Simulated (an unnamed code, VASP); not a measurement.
**ZnSiAs2: VASP beside the unnamed code**

One calculation is typed for both programs; each brings its own data sets. How far apart do they land? The cell is taken from a series of runs on this material, whose earlier steps may have relaxed, scaled, displaced or heated it; both programs get it as it stands.

Calculated with the unnamed code; plane waves, with VASP 6.6.1 beside it; PBEsol.

### 1. The starting structure

It takes space group I-42d (No. 122, tetragonal). Conventional cell: a = 5.586 Å, b = 5.586 Å, c = 10.914 Å, α = 90.00°, β = 90.00°, γ = 90.00°. Zn has 4 As at 2.44 Å nearest. Si has 4 As at 2.37 Å nearest. As has 2 Si at 2.37 Å and 2 Zn at 2.44 Å nearest. Farther neighbours are not listed.

### 2. VASP: dielectric response, PBEsol

The response to a field tests empty states and converges slowly with the mesh.

Lines of VASP's logs that name or quote its potential files are left out.

The input, INCAR:

```
SYSTEM = ZnSiAs2
PREC = Accurate
ENCUT = 400
EDIFF = 1E-08
NELM = 120
ISMEAR = 0
SIGMA = 0.01
LREAL = .FALSE.
ALGO = Normal
GGA = PS
NBANDS = 34
LORBIT = 11
LWAVE = .FALSE.
LCHARG = .FALSE.
ISIF = 2
LEPSILON = .TRUE.
LASPH = .TRUE.
GGA_COMPAT = .FALSE.
EFERMI = MIDGAP
KPAR = 2
```

The input, POSCAR:

```
ZnSiAs2
1.0
   -2.7929239034      2.7929239034      5.4571525396
    2.7929239034     -2.7929239034      5.4571525396
    2.7929239034      2.7929239034     -5.4571525396
Zn Si As
2 2 4
Direct
    0.0000000000      0.0000000000      0.0000000000
    0.7500000000      0.2500000000      0.5000000000
    0.5000000000      0.5000000000      0.0000000000
    0.2500000000      0.7500000000      0.5000000000
    0.8750000000      0.8643467235      0.4893467235
    0.1356532765      0.6250000000      0.0106532765
    0.6143467235      0.1250000000      0.9893467235
    0.3750000000      0.3856532765      0.5106532765
```

The input, KPOINTS:

```
Automatic mesh
0
Gamma
6 6 6
0 0 0
```

The projector-augmented-wave data sets are Zn, Si and As (PBE family, release 64).

Started as:

```
$ mpirun -np 2 vasp_std
```

Numbers of over 12 decimals in the logs are rounded to 6 here.

What it wrote:

```text
[banner, memory and clock lines left out]
running    2 mpi-ranks, on    1 nodes
 distrk:  each k-point on    1 cores,    2 groups
 distr:  one band on    1 cores,    1 groups

 POSCAR found type information on POSCAR ZnSiAs
 POSCAR found :  3 types and       8 ions
|                                                                             |
|               ----> ADVICE to this user running VASP <----                  |
|                                                                             |
|     You enforced a specific xc type in the INCAR file but a different       |
|     [... a line on the potential file left out ...]
|     I HOPE YOU KNOW WHAT YOU ARE DOING!                                     |
|                                                                             |

 LDA part: xc-table for (Slater+PW92), standard interpolation
 POSCAR, INCAR and KPOINTS ok, starting setup
 FFT: planning ... GRIDC
 FFT: planning ... GRID_SOFT
 FFT: planning ... GRID
 WAVECAR not read
 entering main loop
       N       E                     dE             d eps       ncg     rms          rms(c)
DAV:   1     0.277870711094E+03    0.27787E+03   -0.19238E+04  2040   0.125E+03
DAV:   2    -0.101039954983E+02   -0.28797E+03   -0.27742E+03  2212   0.290E+02
DAV:   3    -0.368022624106E+02   -0.26698E+02   -0.26398E+02  2482   0.946E+01
DAV:   4    -0.374428964176E+02   -0.64063E+00   -0.63855E+00  2454   0.147E+01
DAV:   5    -0.374518554243E+02   -0.89590E-02   -0.89521E-02  2474   0.173E+00    0.860E+00
DAV:   6    -0.365585902682E+02    0.89327E+00   -0.28399E+00  2660   0.401E+01    0.598E+00
DAV:   7    -0.364713672541E+02    0.87223E-01   -0.13655E+00  2204   0.785E+00    0.237E+00
DAV:   8    -0.364559586686E+02    0.15409E-01   -0.37017E-02  2566   0.116E+00    0.630E-01
DAV:   9    -0.364537208985E+02    0.22378E-02   -0.10269E-02  2638   0.147E+00    0.132E-01
DAV:  10    -0.364536478405E+02    0.73058E-04   -0.22031E-03  3056   0.643E-01    0.583E-02
DAV:  11    -0.364537111823E+02   -0.63342E-04   -0.34115E-04  2384   0.125E-01    0.303E-02
DAV:  12    -0.364537221578E+02   -0.10976E-04   -0.20225E-05  2386   0.272E-02    0.105E-02
DAV:  13    -0.364537238683E+02   -0.17104E-05   -0.69345E-06  2230   0.107E-02    0.365E-03
DAV:  14    -0.364537236762E+02    0.19203E-06   -0.12609E-06  2890   0.988E-03    0.118E-03
DAV:  15    -0.364537238198E+02   -0.14355E-06   -0.77132E-07  2998   0.730E-03    0.884E-04
DAV:  16    -0.364537237035E+02    0.11625E-06   -0.24141E-07  2898   0.563E-03    0.371E-04
DAV:  17    -0.364537237163E+02   -0.12749E-07   -0.13056E-08  1218   0.638E-04    0.113E-04
DAV:  18    -0.364537237193E+02   -0.30768E-08   -0.19054E-09  1144   0.304E-04
   1 F= -.36453724E+02 E0= -.36453724E+02  d E =0.000000E+00
 Linear response reoptimize wavefunctions to high precision
DAV:   1    -0.364537237227E+02   -0.33951E-08   -0.39084E-10  1140   0.250E-04
DAV:   2    -0.364537237227E+02    0.60027E-10   -0.74168E-11  1140   0.518E-05
 Linear response G [H, r] |phi>, progress :
  Direction:   1
       N       E                     dE             d eps       ncg     rms
RMM:   1    -0.177425601558E+03   -0.17743E+03    0.71159E+02  4442   0.936E+01
RMM:   2    -0.168075088927E+03    0.93505E+01   -0.49284E+01  3461   0.324E+01
RMM:   3    -0.168608790360E+03   -0.53370E+00   -0.33466E+00  3562   0.747E+00
RMM:   4    -0.168643165786E+03   -0.34375E-01   -0.23820E-01  3641   0.164E+00
RMM:   5    -0.168646098275E+03   -0.29325E-02   -0.41274E-02  3697   0.547E-01
RMM:   6    -0.168646967361E+03   -0.86909E-03   -0.96353E-03  3756   0.198E-01
RMM:   7    -0.168647179318E+03   -0.21196E-03   -0.27862E-03  3818   0.822E-02
RMM:   8    -0.168647231517E+03   -0.52199E-04   -0.34078E-04  3890   0.349E-02
RMM:   9    -0.168647244352E+03   -0.12834E-04    0.17218E-05  3697   0.146E-02
RMM:  10    -0.168647247205E+03   -0.28531E-05    0.13747E-04  3597   0.676E-03
RMM:  11    -0.168647241716E+03    0.54886E-05    0.11158E-04  3411   0.374E-03
RMM:  12    -0.168647248022E+03   -0.63060E-05    0.18262E-04  3310   0.263E-03
RMM:  13    -0.168647248073E+03   -0.50641E-07    0.91648E-05  3267   0.221E-03
RMM:  14    -0.168647248390E+03   -0.31741E-06    0.14633E-04  3264   0.203E-03
RMM:  15    -0.168647247778E+03    0.61155E-06    0.67902E-05  3273   0.197E-03
RMM:  16    -0.168647249121E+03   -0.13423E-05    0.14865E-04  3275   0.191E-03
RMM:  17    -0.168647246969E+03    0.21521E-05    0.78413E-05  3330   0.192E-03
 Linear response G [H, r] |phi>, progress :
  Direction:   2
       N       E                     dE             d eps       ncg     rms
RMM:   1    -0.177540355992E+03   -0.17754E+03    0.72817E+02  4461   0.938E+01
RMM:   2    -0.165383679067E+03    0.12157E+02   -0.50379E+01  3450   0.325E+01
RMM:   3    -0.166093954632E+03   -0.71028E+00   -0.34127E+00  3557   0.739E+00
[...]
RMM:  16    -0.167538091237E+03   -0.53541E-05    0.46608E-05  3116   0.206E-03
RMM:  17    -0.167538085322E+03    0.59141E-05   -0.12659E-05  3128   0.202E-03
 Linear response to external field (no local field effect), progress :
  Direction:   1
       N       E                     dE             d eps       ncg     rms          rms(c)
RMM:   1    -0.582987205588E+01   -0.58299E+01   -0.29551E+01  3650   0.590E+00
[...]
RMM:  18    -0.596870910660E+01   -0.18882E-09   -0.13991E-06  1832   0.187E-04
 change of polarisation eV/A/(eV/A) component  2 :    -1.152    11.937    -0.548
 dielectric tensor                  component  2 :    -1.224    13.686    -0.582
 Linear response to external field (no local field effect), progress :
  Direction:   3
       N       E                     dE             d eps       ncg     rms          rms(c)
RMM:   1    -0.588763529875E+01   -0.58876E+01   -0.30349E+01  3654   0.590E+00
RMM:   2    -0.634076910058E+01   -0.45313E+00   -0.16881E-01  3490   0.127E+00
RMM:   3    -0.634973060003E+01   -0.89615E-02   -0.12722E-02  3535   0.266E-01
RMM:   4    -0.635052226067E+01   -0.79166E-03   -0.24683E-03  3587   0.784E-02
RMM:   5    -0.635060522153E+01   -0.82961E-04   -0.69483E-04  3599   0.319E-02
RMM:   6    -0.635063160021E+01   -0.26379E-04   -0.16592E-04  3687   0.142E-02
RMM:   7    -0.635064277359E+01   -0.11173E-04   -0.68816E-05  3113   0.704E-03
RMM:   8    -0.635064370192E+01   -0.92833E-06   -0.17460E-06  2307   0.295E-03
RMM:   9    -0.635064402410E+01   -0.32218E-06    0.12727E-06  2219   0.157E-03
RMM:  10    -0.635064410856E+01   -0.84465E-07    0.74515E-07  2191   0.816E-04
RMM:  11    -0.635064414043E+01   -0.31870E-07    0.63750E-07  2123   0.491E-04
RMM:  12    -0.635064415705E+01   -0.16623E-07    0.21917E-07  2018   0.324E-04
RMM:  13    -0.635064417386E+01   -0.16807E-07    0.16260E-07  1926   0.245E-04
RMM:  14    -0.635064416942E+01    0.44391E-08   -0.28984E-08  1825   0.202E-04
 change of polarisation eV/A/(eV/A) component  3 :    -1.039    -0.544    12.701
 dielectric tensor                  component  3 :    -1.104    -0.578    14.498
 Linear response to external field, progress :
  Direction:   1
       N       E                     dE             d eps       ncg     rms          rms(c)
RMM:   1    -0.569086998699E+01   -0.56909E+01   -0.28567E+01  8298   0.588E+00
RMM:   2    -0.610059464331E+01   -0.40972E+00   -0.14923E-01  7911   0.125E+00    0.322E+00
RMM:   3    -0.590507661170E+01    0.19552E+00   -0.24377E-01  7954   0.166E+00    0.177E+00
RMM:   4    -0.604227547390E+01   -0.13720E+00   -0.22214E-01  8047   0.159E+00    0.365E-01
RMM:   5    -0.610358483510E+01   -0.61309E-01   -0.12019E-02  8222   0.404E-01    0.932E-02
RMM:   6    -0.611483915967E+01   -0.11254E-01   -0.78465E-04  8334   0.102E-01    0.407E-02
RMM:   7    -0.611911642513E+01   -0.42773E-02   -0.17103E-04  8355   0.450E-02    0.120E-02
RMM:   8    -0.611991462035E+01   -0.79820E-03   -0.30767E-05  8421   0.165E-02    0.240E-03
RMM:   9    -0.611996531739E+01   -0.50697E-04   -0.91021E-06  8458   0.515E-03    0.637E-04
RMM:  10    -0.611998644617E+01   -0.21129E-04   -0.15759E-06  8547   0.199E-03    0.378E-04
RMM:  11    -0.611999202821E+01   -0.55820E-05   -0.12360E-06  7912   0.873E-04    0.115E-04
RMM:  12    -0.611998881537E+01    0.32128E-05    0.79926E-07  7969   0.473E-04    0.636E-05
RMM:  13    -0.611998790423E+01    0.91113E-06    0.85458E-07  6406   0.270E-04    0.229E-05
RMM:  14    -0.611998740811E+01    0.49612E-06   -0.20654E-07  6031   0.204E-04    0.479E-06
 change of polarisation eV/A/(eV/A) component  1 :    11.549     0.049    -0.595
 dielectric tensor                  component  1 :    13.273     0.052    -0.632
 Linear response to external field, progress :
  Direction:   2
       N       E                     dE             d eps       ncg     rms          rms(c)
RMM:   1    -0.569087135038E+01   -0.56909E+01   -0.28567E+01  8298   0.588E+00
RMM:   2    -0.610060270834E+01   -0.40973E+00   -0.14918E-01  7908   0.125E+00    0.322E+00
RMM:   3    -0.590514370691E+01    0.19546E+00   -0.24397E-01  7958   0.166E+00    0.177E+00
RMM:   4    -0.604240470364E+01   -0.13726E+00   -0.22327E-01  8050   0.159E+00    0.365E-01
RMM:   5    -0.610361794307E+01   -0.61213E-01   -0.12267E-02  8221   0.404E-01    0.931E-02
RMM:   6    -0.611484961532E+01   -0.11232E-01   -0.88131E-04  8333   0.102E-01    0.407E-02
RMM:   7    -0.611912201244E+01   -0.42724E-02   -0.18175E-04  8359   0.450E-02    0.120E-02
RMM:   8    -0.611991777380E+01   -0.79576E-03   -0.27774E-05  8418   0.165E-02    0.240E-03
RMM:   9    -0.611996846298E+01   -0.50689E-04   -0.69408E-06  8470   0.514E-03    0.636E-04
RMM:  10    -0.611998965390E+01   -0.21191E-04   -0.15034E-06  8536   0.198E-03    0.378E-04
RMM:  11    -0.611999524359E+01   -0.55897E-05   -0.16117E-06  7913   0.870E-04    0.114E-04
RMM:  12    -0.611999195457E+01    0.32890E-05    0.79425E-07  7938   0.466E-04    0.630E-05
RMM:  13    -0.611999122654E+01    0.72802E-06   -0.20304E-06  6410   0.268E-04    0.223E-05
RMM:  14    -0.611999069606E+01    0.53048E-06    0.78924E-07  6013   0.201E-04    0.468E-06
 change of polarisation eV/A/(eV/A) component  2 :    -1.043    11.549    -0.020
 dielectric tensor                  component  2 :    -1.109    13.273    -0.021
 Linear response to external field, progress :
  Direction:   3
       N       E                     dE             d eps       ncg     rms          rms(c)
RMM:   1    -0.588761032209E+01   -0.58876E+01   -0.30349E+01  5608   0.590E+00
RMM:   2    -0.634078812455E+01   -0.45318E+00   -0.16896E-01  5391   0.127E+00    0.324E+00
RMM:   3    -0.617972400637E+01    0.16106E+00   -0.19371E-01  5352   0.150E+00    0.182E+00
RMM:   4    -0.635515527328E+01   -0.17543E+00   -0.22311E-01  5357   0.165E+00    0.298E-01
RMM:   5    -0.640866227500E+01   -0.53507E-01   -0.10234E-02  5482   0.393E-01    0.494E-02
RMM:   6    -0.641257721010E+01   -0.39149E-02   -0.65665E-04  5608   0.823E-02    0.281E-02
RMM:   7    -0.641433723402E+01   -0.17600E-02   -0.14458E-04  5579   0.342E-02    0.593E-03
RMM:   8    -0.641513897378E+01   -0.80174E-03   -0.16682E-05  5434   0.123E-02    0.184E-03
RMM:   9    -0.641502213668E+01    0.11684E-03    0.13897E-06  5593   0.440E-03    0.610E-04
RMM:  10    -0.641500724012E+01    0.14897E-04    0.96010E-07  5675   0.183E-03    0.399E-04
RMM:  11    -0.641501315587E+01   -0.59157E-05    0.45462E-07  5358   0.777E-04    0.143E-04
RMM:  12    -0.641501663143E+01   -0.34756E-05   -0.58969E-08  5203   0.419E-04    0.314E-05
RMM:  13    -0.641501465716E+01    0.19743E-05   -0.20933E-06  3675   0.217E-04    0.139E-05
RMM:  14    -0.641501383398E+01    0.82317E-06   -0.59344E-08  3093   0.173E-04    0.268E-06
 change of polarisation eV/A/(eV/A) component  3 :    -0.784     0.027    12.092
 dielectric tensor                  component  3 :    -0.834     0.028    13.850
 Born effective charges drift removed
```

Hardware: 2 MPI ranks of Intel Xeon Platinum 8375C at 2.90GHz (Ice Lake), shared host.

From OUTCAR (step 2):

```text
ion  position               nearest neighbor table
   1  0.000  0.000  0.000-   8 2.44   6 2.44   7 2.44   5 2.44
   2  0.750  0.250  0.500-   6 2.44   5 2.44   8 2.44   7 2.44
   3  0.500  0.500  0.000-   8 2.37   6 2.37   7 2.37   5 2.37
   4  0.250  0.750  0.500-   6 2.37   5 2.37   7 2.37   8 2.37
   5  0.875  0.864  0.489-   3 2.37   4 2.37   1 2.44   2 2.44
   6  0.136  0.625  0.011-   4 2.37   3 2.37   1 2.44   2 2.44
   7  0.614  0.125  0.989-   3 2.37   4 2.37   2 2.44   1 2.44
   8  0.375  0.386  0.511-   3 2.37   4 2.37   2 2.44   1 2.44

  LATTYP: Found a body centered tetragonal cell.
 ALAT       =     5.5858478068
 C/A-ratio  =     1.9539209547

 Subroutine GETGRP returns: Found  8 space group operations
 (whereof  4 operations were pure point group operations)

The static configuration has the point symmetry S_4 .
 The point group associated with its full space group is D_2d.

 Found     30 irreducible k-points:

   k-points           NKPTS =     30   k-points in BZ     NKDIM =     30   number of bands    NBANDS=     34

   dimension x,y,z NGX =    48 NGY =   48 NGZ =   48
   dimension x,y,z NGXF=    96 NGYF=   96 NGZF=   96

   ENCUT  =  400.0 eV  29.40 Ry    5.42 a.u.  10.99 10.99 10.99*2*pi/ulx,y,z

   NELECT =      52.0000    total number of electrons

 k-points in reciprocal lattice and weights: Automatic mesh
   0.00000000  0.00000000  0.00000000       0.005
   0.16666667  0.00000000 -0.00000000       0.037
   0.33333333  0.00000000 -0.00000000       0.037
   0.50000000 -0.00000000  0.00000000       0.019
   0.16666667  0.16666667  0.00000000       0.037
   0.33333333  0.16666667  0.00000000       0.074
   0.50000000  0.16666667  0.00000000       0.074
  -0.33333333  0.16666667  0.00000000       0.074
  -0.16666667  0.16666667  0.00000000       0.019
[...]
-0.33333333 -0.33333333  0.33333333       0.009
   0.50000000  0.50000000  0.50000000       0.005

 average (electrostatic) potential at core
       1 -35.2359       2 -35.2359       3 -85.9791       4 -85.9791       5 -50.2702
       6 -50.2702       7 -50.2702       8 -50.2702

  Total        0.2887668      0.2887668      0.2706488      0.0000000      0.0000000      0.0000000
  in kB        2.7171492      2.7171492      2.5466684      0.0000000      0.0000000      0.0000000
  external PRESSURE =       2.6603223 kB  Pullay stress =       0.0000000 kB

  energy-cutoff  :      400.00
  volume of cell :      170.27
      direct lattice vectors                 reciprocal lattice vectors
    -2.792923903  2.792923903  5.457152540     0.000000000  0.179023854  0.091622874
     2.792923903 -2.792923903  5.457152540     0.179023854  0.000000000  0.091622874
     2.792923903  2.792923903 -5.457152540     0.179023854  0.179023854  0.000000000

 POSITION                                       TOTAL-FORCE (eV/Angst)
 -----------------------------------------------------------------------------------
      0.00000      0.00000      0.00000        -0.000000      0.000000     -0.000000
      0.00000      2.79292      2.72858        -0.000000     -0.000000      0.000000
      0.00000      0.00000      5.45715        -0.000000      0.000000      0.000000
      2.79292      0.00000      2.72858        -0.000000      0.000000      0.000000
      1.33695      1.39646      6.82144         0.021183     -0.000000      0.000000
      1.39646     -1.33695      4.09286         0.000000     -0.021183      0.000000
      1.39646      4.12988     -1.36429        -0.000000      0.021183      0.000000
      1.45597      1.39646      1.36429        -0.021183      0.000000      0.000000
 -----------------------------------------------------------------------------------
    total drift:                               -0.000005     -0.000005     -0.000006

 MACROSCOPIC STATIC DIELECTRIC TENSOR (including local field effects in DFT)
 ------------------------------------------------------
          13.272958     0.000000     0.000000
           0.000000    13.272958     0.000000
           0.000000     0.000000    13.850467
 ------------------------------------------------------

 PIEZOELECTRIC TENSOR (including local field effects)  for field in x, y, z        (C/m^2)
          XX          YY          ZZ          XY          YZ          ZX
  --------------------------------------------------------------------------------
  x     0.00000     0.00000     0.00000     0.00000    -0.59015     0.00000
  y     0.00000    -0.00000     0.00000     0.00000     0.00000    -0.59015
  z     0.00000     0.00000     0.00000    -0.67022     0.00000     0.00000

 BORN EFFECTIVE CHARGES (including local field effects) (in |e|, cummulative output)
 ---------------------------------------------------------------------------------
 ion    1
    1     1.82931     0.07257     0.00000
    2    -0.07257     1.82931     0.00000
    3     0.00000     0.00000     1.55625
 ion    2
    1     1.82931    -0.07257     0.00000
    2     0.07257     1.82931     0.00000
    3     0.00000     0.00000     1.55625
 ion    3
    1     1.71535    -0.18206     0.00000
    2     0.18206     1.71535     0.00000
    3     0.00000     0.00000     1.92293
 ion    4
    1     1.71535     0.18206     0.00000
    2    -0.18206     1.71535     0.00000
    3     0.00000     0.00000     1.92293
 ion    5
    1    -1.71343     0.00000     0.00000
    2     0.00000    -1.83122    -0.06851
    3     0.00000     0.02992    -1.73959
 ion    6
    1    -1.83122     0.00000     0.06851
    2     0.00000    -1.71343     0.00000
    3    -0.02992     0.00000    -1.73959
 ion    7
    1    -1.83122     0.00000    -0.06851
    2     0.00000    -1.71343     0.00000
    3     0.02992     0.00000    -1.73959
 ion    8
    1    -1.71343     0.00000     0.00000
    2     0.00000    -1.83122     0.06851
    3     0.00000    -0.02992    -1.73959
```

[end of part 1 of 2]

[Lines on the potential files, build, host, timing and source positions are cut from VASP's logs without a mark.]

[Logs are printed without paths, hosts, clocks, repeated set-up lines and the standing remarks that a program may print on its own settings, such as how far it seeks lower states.]

[Hosts, paths, dates, database ids (printed as entryN), source tags and the programs' standing remarks are cut or masked in the printed files.]

[VASP runs that did not converge can be left out without a line of their own.]
